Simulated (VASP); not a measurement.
# SnS2 (Berndtite-2T): quasiparticle gap under strain, part 3 of 5

Wanted: the deformation potential of the gap of SnS2 (Berndtite-2T), from G0W0. The cell is of the CdI2 type, one of the forms listed for this formula. The start is a cell from a database of measured crystal structures.

VASP 6.6.1, plane waves and PAW; the level of theory is named at each step.

So far, gap on the k-mesh (eV): step 4 (empty bands) 1.44.

The database entry behind the starting cell differs from later determinations by our own check (c about 0.5 % short), so it need not match the best structure at ambient conditions.

## (5) G0W0

This step: G0W0 on PBE; plane waves and PAW (Sn_d_GW, S_GW) (VASP 6.6.1).

G0W0 keeps orbitals and screening fixed and shifts each of the lowest NBANDSGW levels once.

Contents of INCAR:

```
SYSTEM = SnS2
PREC = Accurate
ENCUT = 300
ISMEAR = 0
SIGMA = 0.01
LREAL = .FALSE.
GGA = PE
NBANDS = 288
ALGO = EVGW0
NELMGW = 1
ENCUTGW = 150
NOMEGA = 48
PRECFOCK = Fast
NBANDSGW = 24
LWAVE = .FALSE.
LCHARG = .FALSE.
```

Contents of POSCAR:

```
SnS2
1.0
    3.6390000000      0.0000000000      0.0000000000
   -1.8195000000      3.1514664444      0.0000000000
    0.0000000000      0.0000000000      5.8680000000
Sn S
1 2
Direct
    0.0000000000      0.0000000000      0.0000000000
    0.6666666667      0.3333333333      0.7463795953
    0.3333333333      0.6666666667      0.2536204047
```

Contents of KPOINTS:

```
Automatic mesh
0
Gamma
6 6 4
0 0 0
```

The projector-augmented-wave data sets are Sn_d_GW and S_GW (PBE family, release 64).

Run with:

```console
> mpirun -np 8 vasp_std
```

The log of the run:

```text
[banner, memory and clock lines left out]
running    8 mpi-ranks, on    1 nodes
 distrk:  each k-point on    8 cores,    1 groups
 distr:  one band on    1 cores,    8 groups

 POSCAR found type information on POSCAR SnS
 POSCAR found :  2 types and       3 ions
 [... a notice as in an earlier step ...]

|                                                                             |
|           W    W    AA    RRRRR   N    N  II  N    N   GGGG   !!!           |
|           W    W   A  A   R    R  NN   N  II  NN   N  G    G  !!!           |
|           W    W  A    A  R    R  N N  N  II  N N  N  G       !!!           |
|           W WW W  AAAAAA  RRRRR   N  N N  II  N  N N  G  GGG   !            |
|           WW  WW  A    A  R   R   N   NN  II  N   NN  G    G                |
|           W    W  A    A  R    R  N    N  II  N    N   GGGG   !!!           |
|                                                                             |
|     The default for ENCUTGWSOFT is different in this version of VASP.       |
|     please manually set ENCUTGWSOFT =150 in the INCAR file.                 |
|                                                                             |

 LDA part: xc-table for (Slater+PW92), standard interpolation
 found WAVECAR, reading the header
 POSCAR, INCAR and KPOINTS ok, starting setup
 FFT: planning ... GRIDC
 FFT: planning ... GRID_SOFT
 FFT: planning ... GRID
 reading WAVECAR
 the WAVECAR file was read successfully
 initial charge from wavefunction
 available memory per node:     33.45 GB, setting MAXMEM to     34251

 The Fermi energy was updated, please check that it is located mid-gap
 values below the HOMO (VB) or above the LUMO (CB) will cause erroneous energies
 E-fermi :   4.5819

 calculate exact exchange contribution
 the WAVEDER file was read successfully
energies w=
    0.000    0.000    0.610    0.000    1.217    0.000    1.819    0.000
    2.414    0.000    3.001    0.000    3.578    0.000    4.145    0.000
    4.702    0.000    5.248    0.000    5.784    0.000    6.311    0.000
    6.831    0.000    7.345    0.000    7.854    0.000    8.361    0.000
    8.866    0.000    9.373    0.000    9.883    0.000   10.399    0.000
   10.923    0.000   11.458    0.000   12.008    0.000   12.576    0.000
   13.165    0.000   13.781    0.000   14.428    0.000   15.114    0.000
   15.844    0.000   16.629    0.000   17.477    0.000   18.404    0.000
   19.423    0.000   20.557    0.000   21.830    0.000   23.276    0.000
   24.940    0.000   26.881    0.000   29.181    0.000   31.959    0.000
   35.385    0.000   39.723    0.000   45.393    0.000   53.117    0.000
   64.244    0.000   81.612    0.000  112.411    0.000  181.675    0.000
 responsefunction array rank=     304
 LDA part: xc-table for (Slater+PW92), standard interpolation

 min. memory requirement per mpi rank    364.0 MB, per node   2911.8 MB

 allocating   6 responsefunctions rank=   304
 shmem allocating  48 responsefunctions rank=   304
 response function shared by NCSHMEM nodes    1
 Doing            6  frequencies on each core in blocks of           48
NQ=   1    0.0000    0.0000    0.0000,
|.........|.........|.........|.........|.........|.........|.........|.........
 performed       1361000 updates of chi_q(r,r)
 total number of BLAS operations        897.08 Gflops
NQ=   2    0.1667    0.0000    0.0000,
|.........|.........|.........|.........|.........|.........|.........|.........
 performed       3966000 updates of chi_q(r,r)
 total number of BLAS operations       2602.06 Gflops
NQ=   3    0.3333    0.0000    0.0000,
|.........|.........|.........|.........|.........|.........|.........|.........
 performed       6571000 updates of chi_q(r,r)
 total number of BLAS operations       4144.20 Gflops
NQ=   4    0.5000    0.0000    0.0000,
|.........|.........|.........|.........|.........|.........|.........|.........
 performed       8443000 updates of chi_q(r,r)
 total number of BLAS operations       5335.71 Gflops
NQ=   5    0.1667    0.1667    0.0000,
|.........|.........|.........|.........|.........|.........|.........|.........
 performed      11048000 updates of chi_q(r,r)
 total number of BLAS operations       6958.25 Gflops
NQ=   6    0.3333    0.1667    0.0000,
|.........|.........|.........|.........|.........|.........|.........|.........
 performed      14068000 updates of chi_q(r,r)
 total number of BLAS operations       8852.55 Gflops
NQ=   7    0.3333    0.3333    0.0000,
|.........|.........|.........|.........|.........|.........|.........|.........
 performed      15705000 updates of chi_q(r,r)
 total number of BLAS operations       9894.54 Gflops
NQ=   8    0.0000    0.0000    0.2500,
|.........|.........|.........|.........|.........|.........|.........|.........
 performed      17342000 updates of chi_q(r,r)
 total number of BLAS operations      10981.34 Gflops
NQ=   9    0.1667    0.0000    0.2500,
|.........|.........|.........|.........|.........|.........|.........|.........
 performed      19947000 updates of chi_q(r,r)
 total number of BLAS operations      12638.97 Gflops
NQ=  10    0.0000    0.1667    0.2500,
|.........|.........|.........|.........|.........|.........|.........|.........
 performed      22524000 updates of chi_q(r,r)
 total number of BLAS operations      14279.00 Gflops
NQ=  11    0.3333    0.0000    0.2500,
|.........|.........|.........|.........|.........|.........|.........|.........
 performed      25129000 updates of chi_q(r,r)
 total number of BLAS operations      15889.93 Gflops
NQ=  12    0.0000    0.3333    0.2500,
|.........|.........|.........|.........|.........|.........|.........|.........
 performed      27706000 updates of chi_q(r,r)
 total number of BLAS operations      17483.76 Gflops
NQ=  13    0.5000    0.0000    0.2500,
|.........|.........|.........|.........|.........|.........|.........|.........
 performed      30311000 updates of chi_q(r,r)
 total number of BLAS operations      19094.69 Gflops
NQ=  14    0.1667    0.1667    0.2500,
|.........|.........|.........|.........|.........|.........|.........|.........
 performed      33331000 updates of chi_q(r,r)
 total number of BLAS operations      21002.55 Gflops
NQ=  15    0.3333    0.1667    0.2500,
|.........|.........|.........|.........|.........|.........|.........|.........
 performed      36351000 updates of chi_q(r,r)
 total number of BLAS operations      22883.35 Gflops
NQ=  16   -0.1667    0.5000    0.2500,
|.........|.........|.........|.........|.........|.........|.........|.........
 performed      39371000 updates of chi_q(r,r)
 total number of BLAS operations      24764.15 Gflops
NQ=  17    0.3333    0.3333    0.2500,
|.........|.........|.........|.........|.........|.........|.........|.........
 performed      41174000 updates of chi_q(r,r)
 total number of BLAS operations      25911.68 Gflops
NQ=  18    0.0000    0.0000    0.5000,
|.........|.........|.........|.........|.........|.........|.........|.........
 performed      42535000 updates of chi_q(r,r)
 total number of BLAS operations      26891.87 Gflops
NQ=  19    0.1667    0.0000    0.5000,
|.........|.........|.........|.........|.........|.........|.........|.........
 performed      45140000 updates of chi_q(r,r)
 total number of BLAS operations      28644.87 Gflops
NQ=  20    0.3333    0.0000    0.5000,
|.........|.........|.........|.........|.........|.........|.........|.........
 performed      47745000 updates of chi_q(r,r)
 total number of BLAS operations      30209.78 Gflops
NQ=  21    0.5000    0.0000    0.5000,
|.........|.........|.........|.........|.........|.........|.........|.........
 performed      49617000 updates of chi_q(r,r)
 total number of BLAS operations      31452.52 Gflops
NQ=  22    0.1667    0.1667    0.5000,
|.........|.........|.........|.........|.........|.........|.........|.........
 performed      52222000 updates of chi_q(r,r)
 total number of BLAS operations      33157.50 Gflops
NQ=  23    0.3333    0.1667    0.5000,
|.........|.........|.........|.........|.........|.........|.........|.........
 performed      55242000 updates of chi_q(r,r)
 total number of BLAS operations      35024.84 Gflops
NQ=  24    0.3333    0.3333    0.5000,
|.........|.........|.........|.........|.........|.........|.........|.........
 performed      56879000 updates of chi_q(r,r)
 total number of BLAS operations      35980.04 Gflops
 resolving degeneracies of screened two electron integrals

 calculate QP shifts <psi_nk| G(iteration)W_0 |psi_nk>: iteration 1
 entering main loop
```

Elapsed: 6.7 min, on 8 MPI ranks of Intel Xeon 6975P-C (Granite Rapids), shared host; peak memory 3.1 GiB.

OUTCAR, selected parts (step 5):

```text
   k-points           NKPTS =     24   k-points in BZ     NKDIM =    144   number of bands    NBANDS=    288

   NELECT =      26.0000    total number of electrons

 E-fermi :   4.5819

 QP shifts <psi_nk| G(iteration)W_0 |psi_nk>: iteration 1
 for sc-GW calculations column KS-energies equals QP-energies in previous step
 and V_xc(KS)=  KS-energies - (<T + V_ion + V_H > + <T+V_H+V_ion>^1  + <V_x>^1)
 k-point   1 :       0.0000    0.0000    0.0000
  band No.  KS-energies  QP-energies   sigma(KS)   V_xc(KS)     V^pw_x(r,r')   Z            occupation Imag(sigma)
    ...
     10       3.2749       2.6663     -14.1362     -13.3086     -15.8850       0.7355       2.0000       0.1052
     11       3.5322       2.9754     -14.1499     -13.3866     -15.7953       0.7295       2.0000       0.1028
     12       3.5322       2.9754     -14.1499     -13.3866     -15.7953       0.7295       2.0000       0.1028
     13       3.8618       3.2379     -14.3283     -13.4762     -16.1221       0.7322       2.0000       0.1021
     14       5.7916       6.0250     -11.9658     -12.2666      -8.4374       0.7760       0.0000      -0.0332
     15       7.5714       7.7729     -10.1633     -10.4194      -6.0248       0.7866       0.0000      -0.0720
     16       9.3384       9.7089     -10.9801     -11.4610      -6.3117       0.7704       0.0000      -0.1192
     17       9.3384       9.7089     -10.9801     -11.4610      -6.3117       0.7704       0.0000      -0.1192
    ...

 k-point   2 :       0.1667    0.0000    0.0000
  band No.  KS-energies  QP-energies   sigma(KS)   V_xc(KS)     V^pw_x(r,r')   Z            occupation Imag(sigma)
    ...
     10       2.4845       1.8762     -13.5033     -12.6653     -15.4078       0.7259       2.0000       0.1336
     11       2.5106       1.8909     -13.7391     -12.8854     -15.7179       0.7259       2.0000       0.1314
     12       3.7674       3.2043     -14.3000     -13.5330     -15.8793       0.7341       2.0000       0.0961
     13       3.8296       3.2079     -14.2581     -13.4087     -16.0364       0.7319       2.0000       0.1014
     14       6.7420       7.0583     -12.6243     -13.0446      -8.8799       0.7526       0.0000      -0.0525
     15       8.3654       8.6050     -10.4278     -10.7343      -6.1216       0.7818       0.0000      -0.0832
     16       9.3582       9.6635     -10.9898     -11.3863      -6.4594       0.7698       0.0000      -0.1183
     17       9.7865      10.1827     -11.1835     -11.7015      -6.3876       0.7650       0.0000      -0.1396
    ...

[... 7 parts as in an earlier step ...]

[... 8 further parts left out ...]
```

This step gave:

- quasiparticle gap on the mesh: 2.274 eV
- smallest direct quasiparticle gap on the mesh: 2.697 eV
- gap of the starting orbitals on the mesh: 1.440 eV

GW takes the gap from 1.440 to 2.274 eV. The mesh misses a band edge: at the starting level the path gave a gap 0.08 eV smaller. Spin-orbit coupling is left out. The value holds for 288 bands, ENCUTGW = 150 eV and this mesh, and isn't shown to be converged in them.

## (6) Ground state of a strained cell, scale 0.94

This step: PBE; plane waves and PAW (Sn_d_GW, S_GW) (VASP 6.6.1).

The volume is scaled by 0.94, at the same cutoff, mesh and band count, and the chain is run again.

Contents of INCAR:

```
SYSTEM = SnS2
PREC = Accurate
ENCUT = 300
EDIFF = 1E-08
NELM = 100
ISMEAR = 0
SIGMA = 0.01
LREAL = .FALSE.
ALGO = Normal
GGA = PE
NBANDS = 19
LORBIT = 11
LWAVE = .TRUE.
LCHARG = .FALSE.
KPAR = 8
```

Contents of POSCAR:

```
SnS2
1.0
    3.5647138496      0.0000000000      0.0000000000
   -1.7823569248      3.0871327510      0.0000000000
    0.0000000000      0.0000000000      5.7482112859
Sn S
1 2
Direct
    0.0000000000      0.0000000000      0.0000000000
    0.6666666667      0.3333333333      0.7463795953
    0.3333333333      0.6666666667      0.2536204047
```

KPOINTS is that of step 5.

Run with:

```console
> mpirun -np 8 vasp_std
```

The log of the run:

```text
[... set-up lines as in an earlier step ...]
 entering main loop
       N       E                     dE             d eps       ncg     rms          rms(c)
DAV:   1     0.133980716093E+03    0.13398E+03   -0.87374E+03  1346   0.392E+03
DAV:   2    -0.351700522934E+01   -0.13750E+03   -0.13299E+03  1552   0.625E+02
DAV:   3    -0.132239610776E+02   -0.97070E+01   -0.96737E+01  1462   0.966E+01
DAV:   4    -0.134614481636E+02   -0.23749E+00   -0.23722E+00  1568   0.116E+01
DAV:   5    -0.134731752669E+02   -0.11727E-01   -0.11726E-01  1400   0.230E+00    0.104E+01
DAV:   6    -0.129799635732E+02    0.49321E+00   -0.95013E-01  1528   0.313E+01    0.641E+00
DAV:   7    -0.129360232730E+02    0.43940E-01   -0.31246E-01  1408   0.735E+00    0.213E+00
DAV:   8    -0.129352299273E+02    0.79335E-03   -0.30829E-02  1280   0.488E+00    0.157E-01
DAV:   9    -0.129346429679E+02    0.58696E-03   -0.52009E-03  1260   0.162E+00    0.680E-02
DAV:  10    -0.129347716059E+02   -0.12864E-03   -0.85876E-04  1484   0.198E-01    0.303E-02
DAV:  11    -0.129347712852E+02    0.32067E-06   -0.63128E-05  1456   0.789E-02    0.114E-02
DAV:  12    -0.129347782664E+02   -0.69812E-05   -0.11358E-05  1144   0.394E-02    0.442E-03
DAV:  13    -0.129347782771E+02   -0.10684E-07   -0.20212E-06  1504   0.276E-02    0.181E-03
DAV:  14    -0.129347782856E+02   -0.84756E-08   -0.26210E-07  1112   0.391E-03    0.590E-04
DAV:  15    -0.129347782155E+02    0.70066E-07   -0.41570E-08  1252   0.385E-03    0.189E-04
DAV:  16    -0.129347782167E+02   -0.12369E-08   -0.27011E-09   733   0.635E-04
   1 F= -.12934778E+02 E0= -.12934778E+02  d E =-.108730E-22
 writing wavefunctions
```

Wall time 2.2 s (8 MPI ranks); peak memory 1.2 GiB; 13 s of CPU time.

OUTCAR, selected parts (step 6):

```text
   ENCUT  =  300.0 eV  22.05 Ry    4.70 a.u.   5.03  5.03  8.12*2*pi/ulx,y,z

   NELECT =      26.0000    total number of electrons

 E-fermi :   4.6175

 k-point     1 :       0.0000    0.0000    0.0000
  band No.  band energies     occupation
    ...
      9       3.8951      2.00000
     10       3.8951      2.00000
     11       4.1872      2.00000
     12       4.1872      2.00000
     13       4.5521      2.00000
     14       6.8840      0.00000
     15       8.3050      0.00000
     16      10.1549      0.00000
     17      10.1549      0.00000
     18      13.4630      0.00000
    ...

  Total        3.7611108      3.7611108      3.0035128      0.0000000      0.0000000      0.0000000
  in kB       95.2607515     95.2607515     76.0724445      0.0000000      0.0000000      0.0000000
  external PRESSURE =      88.8646491 kB  Pullay stress =       0.0000000 kB

 POSITION                                       TOTAL-FORCE (eV/Angst)
 -----------------------------------------------------------------------------------
      0.00000      0.00000      0.00000        -0.000000      0.000000      0.000000
      1.78236      1.02904      4.29035        -0.000000      0.000000     -0.644330
     -0.00000      2.05809      1.45786         0.000000     -0.000000      0.644330
 -----------------------------------------------------------------------------------
    total drift:                               -0.000000     -0.000000     -0.000000

  FREE ENERGIE OF THE ION-ELECTRON SYSTEM (eV)
  ---------------------------------------------------
  free  energy   TOTEN  =       -12.9347782167 eV

  energy  without entropy=      -12.9347782167  energy(sigma->0) =      -12.93477822

[... 3 parts as in an earlier step ...]

[... 13 further parts left out ...]
```

This step gave:

```yaml
free_energy_toten: -12.93 eV
fermi_energy: 4.617 eV
pressure: 8.886 GPa
gap_on_the_k_mesh: 1.553 eV
least_direct_gap_on_the_k_mesh: 2.059 eV
```

The run ends at a pressure of 8.89 GPa, with forces up to 0.64 eV/Å.

## (7) Empty bands, scale 0.94

The empty bands are made again, for the run that follows.

Contents of INCAR:

```
SYSTEM = SnS2
PREC = Accurate
ENCUT = 300
ISMEAR = 0
SIGMA = 0.01
LREAL = .FALSE.
GGA = PE
NBANDS = 288
ALGO = Exact
NELM = 1
LWAVE = .TRUE.
LCHARG = .FALSE.
LOPTICS = .TRUE.
NEDOS = 1000
CSHIFT = 0.1
```

POSCAR is that of step 6.

KPOINTS is that of step 6.

Run with:

```console
> mpirun -np 8 vasp_std
```

The log of the run:

```text
[... set-up lines as in an earlier step ...]
 entering main loop
       N       E                     dE             d eps       ncg     rms          rms(c)
DIA:   1    -0.129347782261E+02   -0.12935E+02    0.00000E+00     0   0.000E+00
   1 F= -.12934778E+02 E0= -.12934778E+02  d E =-.157616E-93
 writing wavefunctions
 optical routines
 imaginary and real dielectric function
 recalculating local potential from charge density
 direction            1
 direction            2
 direction            3
```

Wall time 4.8 s (8 MPI ranks); peak memory 1.3 GiB; 34 s of CPU time.

From OUTCAR (step 7):

```text
  Total        3.7611941      3.7611941      3.0036529      0.0000000      0.0000000      0.0000000
  in kB       95.2628614     95.2628615     76.0759935      0.0000000      0.0000000      0.0000000
  external PRESSURE =      88.8672388 kB  Pullay stress =       0.0000000 kB

 POSITION                                       TOTAL-FORCE (eV/Angst)
 -----------------------------------------------------------------------------------
      0.00000      0.00000      0.00000        -0.000000      0.000000      0.000000
      1.78236      1.02904      4.29035         0.000000      0.000000     -0.644314
     -0.00000      2.05809      1.45786        -0.000000      0.000000      0.644314
 -----------------------------------------------------------------------------------
    total drift:                               -0.000000     -0.000000     -0.000000

  FREE ENERGIE OF THE ION-ELECTRON SYSTEM (eV)
  ---------------------------------------------------
  free  energy   TOTEN  =       -12.9347782261 eV

  energy  without entropy=      -12.9347782261  energy(sigma->0) =      -12.93477823

[... 2 parts as in an earlier step ...]

[... 1 further part left out ...]
[key lines of the parts left out:]
E-fermi :   4.6956
```

(Continued in part 4 of 5.)

[Lines on the potential files, build, host, timing and source positions are cut from VASP's logs without a mark.]

[Logs are printed without paths, hosts, clocks, repeated set-up lines and the standing remarks that a program may print on its own settings, such as how far it seeks lower states.]

[Hosts, paths, dates, database ids (printed as entryN), source tags and the programs' standing remarks are cut or masked in the printed files.]

[Pressures printed for these runs are not shown converged in the cutoff: they can be off by several GPa and have the wrong sign.]

[In band tables of VASP the shares of atoms and orbitals are scaled to a sum of 1 inside the atoms' spheres.]
